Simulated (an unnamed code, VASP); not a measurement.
# ZnWO4 in two plane-wave programs, part 2 of 3

Aim: how closely do two programs agree when they are given the same cell, functional and k mesh?

VASP 6.6.1 and the unnamed code.

So far: The structure; VASP: band structure, PBE.

### 3. The unnamed code: band structure, PBE

Level of this step: the unnamed code beside VASP: Kohn-Sham DFT, plane waves, PBE (unnamed code).

The unnamed code runs on its default PAW (the set named soft_2) files.

The same cell, functional, mesh and smearing now go to the unnamed code, which takes its cutoff from its data sets.

input.yaml reads:

```yaml
crystal:
  lattice:
    - [4.6986, 0.0, 0.0]
    - [0.0, 5.7293, 0.0]
    - [-0.052988409, 0.0, 4.9364156144]
  atoms:
    - { symbol: W, position: [0.0, 0.81742, 0.75] }
    - { symbol: W, position: [0.0, 0.18258, 0.25] }
    - { symbol: Zn, position: [0.5, 0.316, 0.75] }
    - { symbol: Zn, position: [0.5, 0.684, 0.25] }
    - { symbol: O, position: [0.2565, 0.6223, 0.8996] }
    - { symbol: O, position: [0.7435, 0.6223, 0.6004] }
    - { symbol: O, position: [0.7435, 0.3777, 0.1004] }
    - { symbol: O, position: [0.2565, 0.3777, 0.3996] }
    - { symbol: O, position: [0.2169, 0.8949, 0.4363] }
    - { symbol: O, position: [0.7831, 0.8949, 0.0637] }
    - { symbol: O, position: [0.7831, 0.1051, 0.5637] }
    - { symbol: O, position: [0.2169, 0.1051, 0.9363] }
hamiltonian:
  xc: pbe
  pseudopotentials: { kind: paw }
kpoints:
  mp_grid: { grid: [6, 4, 4] }
  band_path:
    path:
      - [0.0, 0.0, 0.0]
      - [0.0, 0.0, 0.21429]
      - [0.0, 0.0, 0.42857]
      - [-0.07071, 0.0, 0.5008]
      - [-0.28283, 0.0, 0.50319]
      - [-0.49495, 0.0, 0.50558]
      - [-0.49639, 0.0, 0.50399]
      - [-0.49856, 0.0, 0.50159]
      - [-0.5, 0.0, 0.5]
      - [-0.5, 0.21429, 0.5]
      - [-0.5, 0.42857, 0.5]
      - [-0.50072, 0.5, 0.4992]
      - [-0.50289, 0.5, 0.49681]
      - [-0.50505, 0.5, 0.49442]
      - [-0.50361, 0.5, 0.35316]
      - [-0.50144, 0.5, 0.14126]
      - [-0.5, 0.5, 0.0]
      - [-0.5, 0.28571, 0.0]
      - [-0.5, 0.07143, 0.0]
      - [-0.50072, 0.0, 0.07063]
      - [-0.50289, 0.0, 0.28252]
      - [-0.50505, 0.0, 0.49442]
      - [-0.35354, 0.5, 0.50399]
      - [-0.14141, 0.5, 0.50159]
      - [0.0, 0.5, 0.5]
      - [0.0, 0.5, 0.28571]
      - [0.0, 0.5, 0.07143]
      - [0.0, 0.5, 0.0]
      - [0.0, 0.07143, 0.5]
      - [0.0, 0.28571, 0.5]
      - [0.0, 0.5, 0.5]
    npoints: 1
scf:
  occupations: { method: gaussian, width: 0.03 }
  n_extra_bands: 12
output:
  forces: true
  stress: true
  eigenvalues: true
```

Run with:

```
$ dft run input.yaml --threads 4 --pin off --max-ram 9216MiB --backend cpu --events-out ev --progress --plain --runs-dir out
```

Numbers of over 12 decimals in the logs are rounded to 6 here.

Output:

```text
scf.n_extra_bands = 12 over 50 filled bands (N_el = 100.0): the run solves 62 bands
Engine: dft, x86_64-unknown-linux-gnu
Pseudopotentials: kind: paw
Pseudopotential: W, paw, valence charge 14, recommended cutoff 420 eV (normal), W.paw
Pseudopotential: Zn, paw, valence charge 12, recommended cutoff 420 eV (normal), Zn.paw
Pseudopotential: O, paw, valence charge 6, recommended cutoff 420 eV (normal), O.paw
Functional definition: PBE
  parameter kappa = 0.804
  parameter beta = 0.066725
  exchange = pbe_x(kappa = kappa, mu = beta*pi^2/3)
  correlation = pbe_c(beta = beta)
Crystal: 12 atoms, lattice volume = 132.887 Å³
Basis set: ecut = 420 eV, 2605 PW (Γ), exchange–correlation on 64×80×72 points (8 copies of the dense FFT grid, shifted against one another)
Bands: 62, of which v1, the nominal top of the filled ones, is band 50 counted from 1 (49 counted from 0)
Symmetry: 4 space group operations
Space group: P2/c (ITA 13), of the structure as read, at distance tolerance 5.1e-5 Å
k-points: 42 of 96
Non-local potential: W, projectors of the file, l = 0: 3, l = 1: 2, l = 2: 2, l = 3: 1
Non-local potential: Zn, projectors of the file, l = 0: 2, l = 1: 2, l = 2: 3, l = 3: 1
Non-local potential: O, projectors of the file, l = 0: 2, l = 1: 2, l = 2: 1
PAW form: soft (Blöchl's): semilocal exchange-correlation on the pseudo side does not see the compensation charge
PAW one-centre angular grid: W, 590 points (default); XC on 64 Gauss nodes
PAW one-centre angular grid: Zn, 590 points (default); XC on 64 Gauss nodes
PAW one-centre angular grid: O, 110 points (default); XC on 64 Gauss nodes
Initial density: superposition of atomic densities (neutral atoms: chi_scale 0, normalization atom), corrected by the library's trained network
Initial wavefunctions: pseudopotential atomic-orbital guess
Functional: x = pbe(κ = 0.804, μ = 0.219515), c = pbe(β = 0.066725)
SCF iter   1: F=—  HF=-31950.523234 eV  |F-HF|=—  |Δ(HF+E_count)|=         —  Δρ=2.02e-3  dr2=1.61e-3  ethr=1.77e-3  ⟨swp⟩=6.1  Hψ=10493  notcnv=0  defer=2
preconditioner: auto → Resta (q_TF=auto, 2.602 Å⁻¹)  ε∞=7.3  [insulator: Δε(μ)=2.940 eV  Ē_g=11.758 eV  σ=0.030 eV  W_gap=1.00  n_scr=38 (ndim 8)  ℏωp=29.5 eV  f_vac=0.028  D(μ)=0.00/eV (n_scr^D=0)  ε∞_Penn≈7.3]
SCF iter   2: F=—  HF=-31950.525633 eV  |F-HF|=—  |Δ(HF+E_count)|=   2.40e-3  Δρ=1.15e-3  dr2=4.98e-4  ethr=1.61e-6  ⟨swp⟩=2.1  Hψ=5115  notcnv=0  defer=101
SCF iter   3: F=—  HF=-31950.526785 eV  |F-HF|=—  |Δ(HF+E_count)|=   1.15e-3  Δρ=5.08e-4  dr2=3.26e-4  ethr=4.98e-7  ⟨swp⟩=2.0  Hψ=4117  notcnv=0  defer=101
SCF iter   4: F=—  HF=-31950.526770 eV  |F-HF|=—  |Δ(HF+E_count)|=   1.47e-5  Δρ=9.60e-5  dr2=1.20e-5  ethr=3.26e-7  ⟨swp⟩=2.0  Hψ=3848  notcnv=0  defer=101
SCF iter   5: F=—  HF=-31950.526591 eV  |F-HF|=—  |Δ(HF+E_count)|=   1.79e-4  Δρ=4.49e-5  dr2=3.34e-6  ethr=1.20e-8  ⟨swp⟩=2.5  Hψ=4116  notcnv=0  defer=101
SCF iter   6: F=—  HF=-31950.526593 eV  |F-HF|=—  |Δ(HF+E_count)|=   2.70e-6  Δρ=3.31e-5  dr2=1.31e-6  ethr=3.34e-9  ⟨swp⟩=2.0  Hψ=4017  notcnv=0  defer=101
SCF iter   7: F=-31950.526593 eV  HF=-31950.526593 eV  |F-HF|=8.48e-8  |Δ(HF+E_count)|=   1.32e-7  Δρ=1.14e-5  dr2=9.53e-8  ethr=1.00e-10  ⟨swp⟩=9.2  Hψ=12868  notcnv=0
SCF 1 converged in 7 iterations: F = -31950.526593 eV  dr2 = 9.53e-8
  greatest PAW one-centre occupation: 1.000 electrons in one spin orbital (limit 2), on the W atom at site 1 (counted from 0), in its partial waves of l = 0
NSCF: frozen V_eff on 31 k-points
SCF converged after 7 iterations
Free energy (F): -31950.526593 eV
Harris-Foulkes:  -31950.526593 eV  (|F-HF|=8.48e-8)
Internal energy: -31950.526593 eV  (E = F + TS)
E sigma→0 (E₀):  -31950.526593 eV
Fermi energy:    10.092533 eV
--- Per-component energies (eV) ---
  E_band       = -379.689570
  E_kinetic    = 2556.095727
  E_local      = -7873.062434  (includes V_loc(G=0)·N_el)
  E_nonlocal   = 1623.559654
  E_hartree    = 2994.245240
  E_xc         = -1391.259177
  E_vxc        = -1325.162860  (∫ρ·V_xc dr)
  E_paw        = -22057.049664  (= ΣΔE_a)
  E_vpaw       = -1349.634387  (= ΣTr[D̂ρ^β])
  E_aug_tail   = 0.018771  (compensation charges beyond the density's cutoff)
  E_ewald      = -7803.074710
  E_smearing   = -0.000000  (= −TS)
  E_closure    = -0.000000  (closes the sum)
  Σ components = -31950.526593   (vs F -31950.526593, Δ=0.00e0)
--- Forces (eV/Å), atoms counted from 1 ---
  atom   1  W      0.00000000    -0.06467555     0.00000000
  atom   2  W      0.00000000     0.06467555     0.00000000
  atom   3  Zn     0.00000000     0.13464413     0.00000000
  atom   4  Zn     0.00000000    -0.13464413     0.00000000
  atom   5  O      0.03624529     0.00070595     0.10594722
  atom   6  O     -0.03624529     0.00070595    -0.10594722
  atom   7  O     -0.03624529    -0.00070595    -0.10594722
  atom   8  O      0.03624529    -0.00070595     0.10594722
  atom   9  O      0.00124025     0.00199333    -0.01441063
  atom  10  O     -0.00124025     0.00199333     0.01441063
  atom  11  O     -0.00124025    -0.00199333     0.01441063
  atom  12  O      0.00124025    -0.00199333    -0.01441063
  max |Σ_I F_I| component: 1.56e-17 eV/Å
--- Stress (GPa, compression-positive) ---
        4.040125       0.000000       0.058963
        0.000000       4.380281       0.000000
        0.058960       0.000000       4.161856
  P = ⅓ Tr σ = 4.1941 GPa (41.941 kbar)
--- Band table (eV; the first three rows and the last of 42) ---
  k-point 0: bands = [... 46 lower, 7.9239, 8.2666, 8.3219, 8.3623, 12.0227, 12.4638, 12.4802, 12.4969, ... 8 higher]
  k-point 1: bands = [... 46 lower, 7.9677, 8.1580, 8.3665, 8.5954, 12.1264, 12.2214, 12.3508, 12.4395, ... 8 higher]
  k-point 2: bands = [... 46 lower, 8.0887, 8.0887, 8.5085, 8.5085, 12.0654, 12.0654, 12.4877, 12.4877, ... 8 higher]
  k-point 41: bands = [... 46 lower, 7.7580, 7.7580, 8.2717, 8.2717, 12.3305, 12.3305, 12.5707, 12.5707, ... 8 higher]
```

Run time: 6.1 s. Hardware: 4 threads of Intel Xeon Platinum 8559C (Emerald Rapids), shared host; peak memory 0.71 GiB; 22 s of CPU time.

### 4. Differences

Known differences besides the PAW data sets themselves: the data sets hold 100 valence electrons in the unnamed code (default PAW (the set named soft_2) files) and 84 in VASP; the cutoff is 420 eV in the unnamed code and 460 eV in VASP. Total energies have different zeros and are not compared.

Both answers:

```csv
quantity,unnamed code,VASP,difference
pressure (GPa),4.19,4.97,-0.78
gap over the path points (eV),2.952,2.829,+0.123
```

Forces on 10 of the 12 atoms, picked by the larger force of the two programs (eV/Å; atoms numbered as in POSCAR):

```csv
atom,"unnamed code x, y, z","VASP x, y, z"
W1,"0.000, -0.065, 0.000","0.000, 0.249, 0.000"
W2,"0.000, 0.065, 0.000","0.000, -0.249, 0.000"
O5,"0.036, 0.001, 0.106","0.242, -0.212, 0.217"
O6,"-0.036, 0.001, -0.106","-0.242, -0.212, -0.217"
O7,"-0.036, -0.001, -0.106","-0.242, 0.212, -0.217"
O8,"0.036, -0.001, 0.106","0.242, 0.212, 0.217"
O9,"0.001, 0.002, -0.014","0.095, 0.051, -0.158"
O10,"-0.001, 0.002, 0.014","-0.095, 0.051, 0.158"
O11,"-0.001, -0.002, 0.014","-0.095, -0.051, 0.158"
O12,"0.001, -0.002, -0.014","0.095, -0.051, -0.158"
```

Levels at points of the path, from each program's valence-band top (eV; 4 filled, then empty):

```csv
k (reciprocal lattice),unnamed code,VASP
0.000 0.000 0.000,-0.69 -0.34 -0.29 -0.25 3.41 3.85 3.87,-0.70 -0.37 -0.30 -0.24 3.31 3.74 3.75
0.000 0.000 0.214,-0.65 -0.44 -0.27 -0.03 3.56 3.57 3.76,-0.68 -0.46 -0.29 -0.04 3.46 3.46 3.65
0.000 0.000 0.429,-0.57 -0.48 -0.13 -0.07 3.42 3.51 3.83,-0.58 -0.50 -0.15 -0.08 3.32 3.41 3.72
-0.071 0.000 0.501,-0.51 -0.48 -0.13 -0.11 3.38 3.54 3.84,-0.53 -0.49 -0.14 -0.12 3.28 3.44 3.73
-0.283 0.000 0.503,-0.53 -0.51 -0.20 -0.16 3.35 3.85 3.86,-0.56 -0.52 -0.22 -0.18 3.25 3.74 3.75
-0.495 0.000 0.506,-0.41 -0.41 -0.21 -0.21 3.71 3.73 3.99,-0.43 -0.43 -0.23 -0.23 3.60 3.62 3.88
-0.496 0.000 0.504,-0.41 -0.41 -0.21 -0.21 3.71 3.73 3.99,-0.43 -0.43 -0.23 -0.23 3.60 3.62 3.88
-0.499 0.000 0.502,-0.41 -0.41 -0.21 -0.21 3.71 3.72 4.00,-0.43 -0.43 -0.23 -0.23 3.61 3.61 3.88
-0.500 0.000 0.500,-0.41 -0.41 -0.21 -0.21 3.72 3.72 4.00,-0.43 -0.43 -0.23 -0.23 3.61 3.61 3.89
-0.500 0.214 0.500,-0.54 -0.54 -0.25 -0.25 3.75 3.75 3.96,-0.56 -0.56 -0.27 -0.27 3.64 3.64 3.85
```

The forces differ by 142 meV/Å r.m.s., which is 89.3 % of the r.m.s. force of 0.16 eV/Å (both taken over all components). Among the levels compared (up to four filled and three empty ones at each point), filled levels agree within 30 meV and empty ones within 126 meV. The unnamed code's pressure holds a Pulay correction of 0.79 GPa; VASP's holds none.

### 5. Further runs

The difference is large enough to ask for its cause, so further runs change the set-up of one program at a time, as the table lists.

```csv
run,r.m.s. force difference (meV/Å)
as above,142
The unnamed code's larger PAW set (cutoff 900 eV),139
norm-conserving potentials (cutoff 1240 eV),135
```

Wall times of the further runs, in the table's order: the unnamed code 51 s and the unnamed code 52 s, on 4 threads of Intel Xeon Platinum 8559C (Emerald Rapids), shared host.

### 6. VASP: band structure, r2SCAN

Levels along a path test the potential and the projectors away from the mesh points.

INCAR reads:

```
SYSTEM = ZnWO4
PREC = Accurate
ENCUT = 460
EDIFF = 1E-06
NELM = 100
ISMEAR = 0
SIGMA = 0.03
LREAL = .FALSE.
ALGO = Normal
METAGGA = R2SCAN
LASPH = .TRUE.
NBANDS = 70
LORBIT = 11
LWAVE = .FALSE.
LCHARG = .FALSE.
KPAR = 8
```

POSCAR reads:

```
ZnWO4
1.0
    4.6986000000      0.0000000000      0.0000000000
    0.0000000000      5.7293000000      0.0000000000
   -0.0529884090      0.0000000000      4.9364156144
W Zn O
2 2 8
Direct
    0.0000000000      0.8174200000      0.7500000000
    0.0000000000      0.1825800000      0.2500000000
    0.5000000000      0.3160000000      0.7500000000
    0.5000000000      0.6840000000      0.2500000000
    0.2565000000      0.6223000000      0.8996000000
    0.7435000000      0.6223000000      0.6004000000
    0.7435000000      0.3777000000      0.1004000000
    0.2565000000      0.3777000000      0.3996000000
    0.2169000000      0.8949000000      0.4363000000
    0.7831000000      0.8949000000      0.0637000000
    0.7831000000      0.1051000000      0.5637000000
    0.2169000000      0.1051000000      0.9363000000
```

KPOINTS reads:

```
Automatic mesh
0
Gamma
6 4 4
0 0 0
```

KPOINTS_OPT reads:

```
Line mode
8
Line-mode
Reciprocal
  0.00000000   0.00000000   0.00000000 GAMMA
  0.00000000   0.00000000   0.50000000 Y

  0.00000000   0.00000000   0.50000000 Y
 -0.49494908   0.00000000   0.50558178 H

 -0.49494908   0.00000000   0.50558178 H
 -0.50000000   0.00000000   0.50000000 C

 -0.50000000   0.00000000   0.50000000 C
 -0.50000000   0.50000000   0.50000000 E

 -0.50000000   0.50000000   0.50000000 E
 -0.50505092   0.50000000   0.49441822 M1

 -0.50505092   0.50000000   0.49441822 M1
 -0.50000000   0.50000000   0.00000000 A

 -0.50000000   0.50000000   0.00000000 A
 -0.50000000   0.00000000   0.00000000 X

 -0.50000000   0.00000000   0.00000000 X
 -0.50505092   0.00000000   0.49441822 H1

 -0.49494908   0.50000000   0.50558178 M
  0.00000000   0.50000000   0.50000000 D

  0.00000000   0.50000000   0.50000000 D
  0.00000000   0.50000000   0.00000000 Z

  0.00000000   0.00000000   0.50000000 Y
  0.00000000   0.50000000   0.50000000 D
```

The projector-augmented-wave data sets are W, Zn and O (PBE family, release 64).

Run with:

```
$ mpirun -np 8 vasp_std
```

Output:

```text
[banner, memory and clock lines left out]
running    8 mpi-ranks, on    1 nodes
[...]
[... a notice as in an earlier step ...]

|                                                                             |
|               ----> ADVICE to this user running VASP <----                  |
|                                                                             |
|     You enforced a specific xc type in the INCAR file but a different       |
|     [... a line on the potential file left out ...]
|     I HOPE YOU KNOW WHAT YOU ARE DOING!                                     |
|                                                                             |

 LDA part: xc-table for (None), standard interpolation
 POSCAR, INCAR and KPOINTS ok, starting setup
[...]
entering main loop
       N       E                     dE             d eps       ncg     rms          rms(c)
DAV:   1     0.757498806802E+03    0.75750E+03   -0.35764E+04  5894   0.132E+03
DAV:   2    -0.924996368984E+02   -0.85000E+03   -0.76054E+03  6096   0.393E+02
[...]
DAV:  19    -0.193732072896E+03   -0.13861E-06   -0.10892E-07  3402   0.202E-03
   1 F= -.19373207E+03 E0= -.19373207E+03  d E =-.812417E-26
 Start KPOINTS_OPT (optional k-point list driver)
k-point batch [1-42\88]
       N       E                     dE             ncg
DAV:   1     0.237832179388E+05   -0.58940E+05     5902
DAV:   2    -0.103979609463E+05   -0.34181E+05     6040
DAV:   3    -0.157571839429E+05   -0.53592E+04     6634
DAV:   4    -0.159689166342E+05   -0.21173E+03     6876
DAV:   5    -0.159705420212E+05   -0.16254E+01     6738
DAV:   6    -0.159705630533E+05   -0.21032E-01     6606
DAV:   7    -0.159705634653E+05   -0.41200E-03     6946
DAV:   8    -0.159705634744E+05   -0.91413E-05     5400
DAV:   9    -0.159705634749E+05   -0.50470E-06     4794
[...]
k-point batch [85-88\88]
       N       E                     dE             ncg
DAV:   1     0.734329671189E+05   -0.54060E+04      560
DAV:   2     0.701581346282E+05   -0.32748E+04      576
DAV:   3     0.696580393191E+05   -0.50010E+03      632
DAV:   4     0.696389072590E+05   -0.19132E+02      648
DAV:   5     0.696387654989E+05   -0.14176E+00      648
DAV:   6     0.696387636885E+05   -0.18105E-02      642
DAV:   7     0.696387636525E+05   -0.36015E-04      656
DAV:   8     0.696387636516E+05   -0.83716E-06      530
```

From OUTCAR (step 6):

```text
  Total       -2.5450665     -2.1826293     -2.1740795      0.0000000      0.0000000     -0.2512417
  in kB      -30.6851300    -26.3153288    -26.2122470      0.0000000      0.0000000     -3.0291489
  external PRESSURE =     -27.7375686 kB  Pullay stress =       0.0000000 kB

 POSITION                                       TOTAL-FORCE (eV/Angst)
 -----------------------------------------------------------------------------------
     -0.03974      4.68324      3.70231        -0.000000     -0.236065     -0.000000
     -0.01325      1.04606      1.23410        -0.000000      0.236065      0.000000
      2.30956      1.81046      3.70231        -0.000000      0.169786      0.000000
      2.33605      3.91884      1.23410        -0.000000     -0.169786      0.000000
      1.15752      3.56534      4.44080        -0.100247      0.165431      0.013949
      3.46159      3.56534      2.96382         0.100247      0.165431     -0.013949
      3.48809      2.16396      0.49562         0.100247     -0.165431     -0.013949
      1.18402      2.16396      1.97259        -0.100247     -0.165431      0.013949
      0.99601      5.12715      2.15376        -0.086730      0.002557      0.021453
      3.67610      5.12715      0.31445         0.086730      0.002557     -0.021453
      3.64960      0.60215      2.78266         0.086730     -0.002557     -0.021453
      0.96951      0.60215      4.62197        -0.086730     -0.002557      0.021453
 -----------------------------------------------------------------------------------
    total drift:                                0.000000     -0.000000      0.000000

  FREE ENERGIE OF THE ION-ELECTRON SYSTEM (eV)
  ---------------------------------------------------
  free  energy   TOTEN  =      -193.7320728958 eV

  energy  without entropy=     -193.7320728958  energy(sigma->0) =     -193.73207290

[... 2 parts as in an earlier step ...]

[... 1 further part left out ...]
[key lines of the parts left out:]
E-fermi :   1.7158
```

The run ends at a pressure of -2.77 GPa, with forces up to 0.24 eV/Å.

### 7. The unnamed code: band structure, r2SCAN

The same cell, functional, mesh and smearing now go to the unnamed code, which takes its cutoff from its data sets.

Edit input.yaml of step 3 so:

```diff
@@ -19,3 +19,3 @@
 hamiltonian:
-  xc: pbe
+  xc: r2scan
   pseudopotentials: { kind: paw }
```

Run with:

```
$ dft run input.yaml --threads 4 --pin off --max-ram 9216MiB --backend cpu --events-out ev --progress --plain --runs-dir out
```

Output:

```text
[...]
Crystal: 12 atoms, lattice volume = 132.887 Å³
Basis set: ecut = 500 eV, 3385 PW (Γ), exchange–correlation on 144×180×160 points (64 copies of the dense FFT grid, shifted against one another)
Bands: 62, of which v1, the nominal top of the filled ones, is band 50 counted from 1 (49 counted from 0)
Symmetry: 4 space group operations
[...]
k-points: 42 of 96
[...]
k-point 0: bands = [... 46 lower, 7.4818, 7.8443, 7.8799, 7.9423, 11.9510, 12.3808, 12.3973, 12.4037, ... 8 higher]
  k-point 1: bands = [... 46 lower, 7.5345, 7.7340, 7.9447, 8.1881, 12.0703, 12.1623, 12.2806, 12.3512, ... 8 higher]
  k-point 2: bands = [... 46 lower, 7.6579, 7.6579, 8.1003, 8.1003, 12.0382, 12.0382, 12.4028, 12.4028, ... 8 higher]
  k-point 41: bands = [... 46 lower, 7.3272, 7.3272, 7.8420, 7.8420, 12.2517, 12.2517, 12.5079, 12.5079, ... 8 higher]
[key lines of the parts left out:]
SCF converged after 9 iterations
Free energy (F): -31999.474771 eV
Fermi energy:    9.860153 eV
P = ⅓ Tr σ = -2.8793 GPa (-28.793 kbar)
```

It took 14 s on 4 threads; peak memory 1 GiB.

(Continued in part 3 of 3.)

[Lines on the potential files, build, host, timing and source positions are cut from VASP's logs without a mark.]

[Logs are printed without paths, hosts, clocks, repeated set-up lines and the standing remarks that a program may print on its own settings, such as how far it seeks lower states.]

[Hosts, paths, dates, database ids (printed as entryN), source tags and the programs' standing remarks are cut or masked in the printed files.]
